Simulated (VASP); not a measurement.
The system is SrSi3Au.

```xyz
5
Lattice="-2.2138 2.2138 4.9549 2.2138 -2.2138 4.9549 2.2138 2.2138 -4.9549" Properties=species:S:1:pos:R:3 pbc="T T T"
Au    0.0000    0.0000    6.2752
Sr    0.0000    0.0000    9.9005
Si    0.0000    2.2138    2.5352
Si    2.2138    0.0000    2.5352
Si    0.0000    0.0000    3.7512
```

The cell is a database's computed one.

| Quantity | Value |
| --- | --- |
| Program | VASP 6.6.1 |
| Task | relaxation of cell and atoms |
| Functional | revPBE |
| Potentials or basis | VASP PAW PBE potentials, release 64 (Au, Sr_sv, Si) |
| Cutoff | 600 eV |
| k mesh | 9 × 9 × 9 |
| Occupations | fermi-dirac, width 0.05 eV |
| Spin | no spin polarisation |

At the start: pressure 2.7 GPa; volume 19.43 Å³/atom.

Problem. Where does the relaxation end?

Solution. Over 10 steps the energy falls by 5.6 meV/atom and the volume is 20.05 Å³/atom (+3.2 %); space group I4mm (No. 107, to 0.05 Å).

The path:
| step | energy change (eV) | largest force (eV/Å) | pressure (GPa) | volume (Å³) |
| --- | --- | --- | --- | --- |
| 1 | 0.0000 | 0.1111 | 2.74 | 97.13 |
| 2 | -0.0207 | 0.0417 | -1.23 | 101.87 |
| 3 | -0.0267 | 0.0194 | -0.02 | 100.29 |
| 4 | -0.0267 | 0.0197 | -0.07 | 100.36 |
| 5 | -0.0274 | 0.0236 | -0.06 | 100.35 |
| 6 | -0.0277 | 0.0467 | -0.05 | 100.35 |
| 7 | -0.0279 | 0.0312 | 0.01 | 100.25 |
| 8 | -0.0280 | 0.0142 | 0.08 | 100.14 |
| 9 | -0.0280 | 0.0123 | -0.05 | 100.29 |
| 10 | -0.0280 | 0.0077 | 0.00 | 100.24 |

Final structure:
```yaml
crystal:
  lattice:
    - [-2.22810, 2.22810, 5.04779]
    - [2.22810, -2.22810, 5.04779]
    - [2.22810, 2.22810, -5.04779]
  atoms:
    - { symbol: Au, position: [0.63211, 0.63211, 0.00000] }
    - { symbol: Sr, position: [0.99941, 0.99941, 0.00000] }
    - { symbol: Si, position: [0.75600, 0.25600, 0.50000] }
    - { symbol: Si, position: [0.25600, 0.75600, 0.50000] }
    - { symbol: Si, position: [0.37899, 0.37899, 0.00000] }
```

Caveat: the PAW data sets were made with another functional, which shifts forces and pressure a little.

Timing: the revPBE cell relaxation behind this (5 atoms in its input) took 21 min of wall time on one MPI rank of Intel Xeon Platinum 8259CL (Skylake/Cascade Lake). The command was `mpirun -np 1 vasp_std > vasp.out`. The host was shared with other jobs.
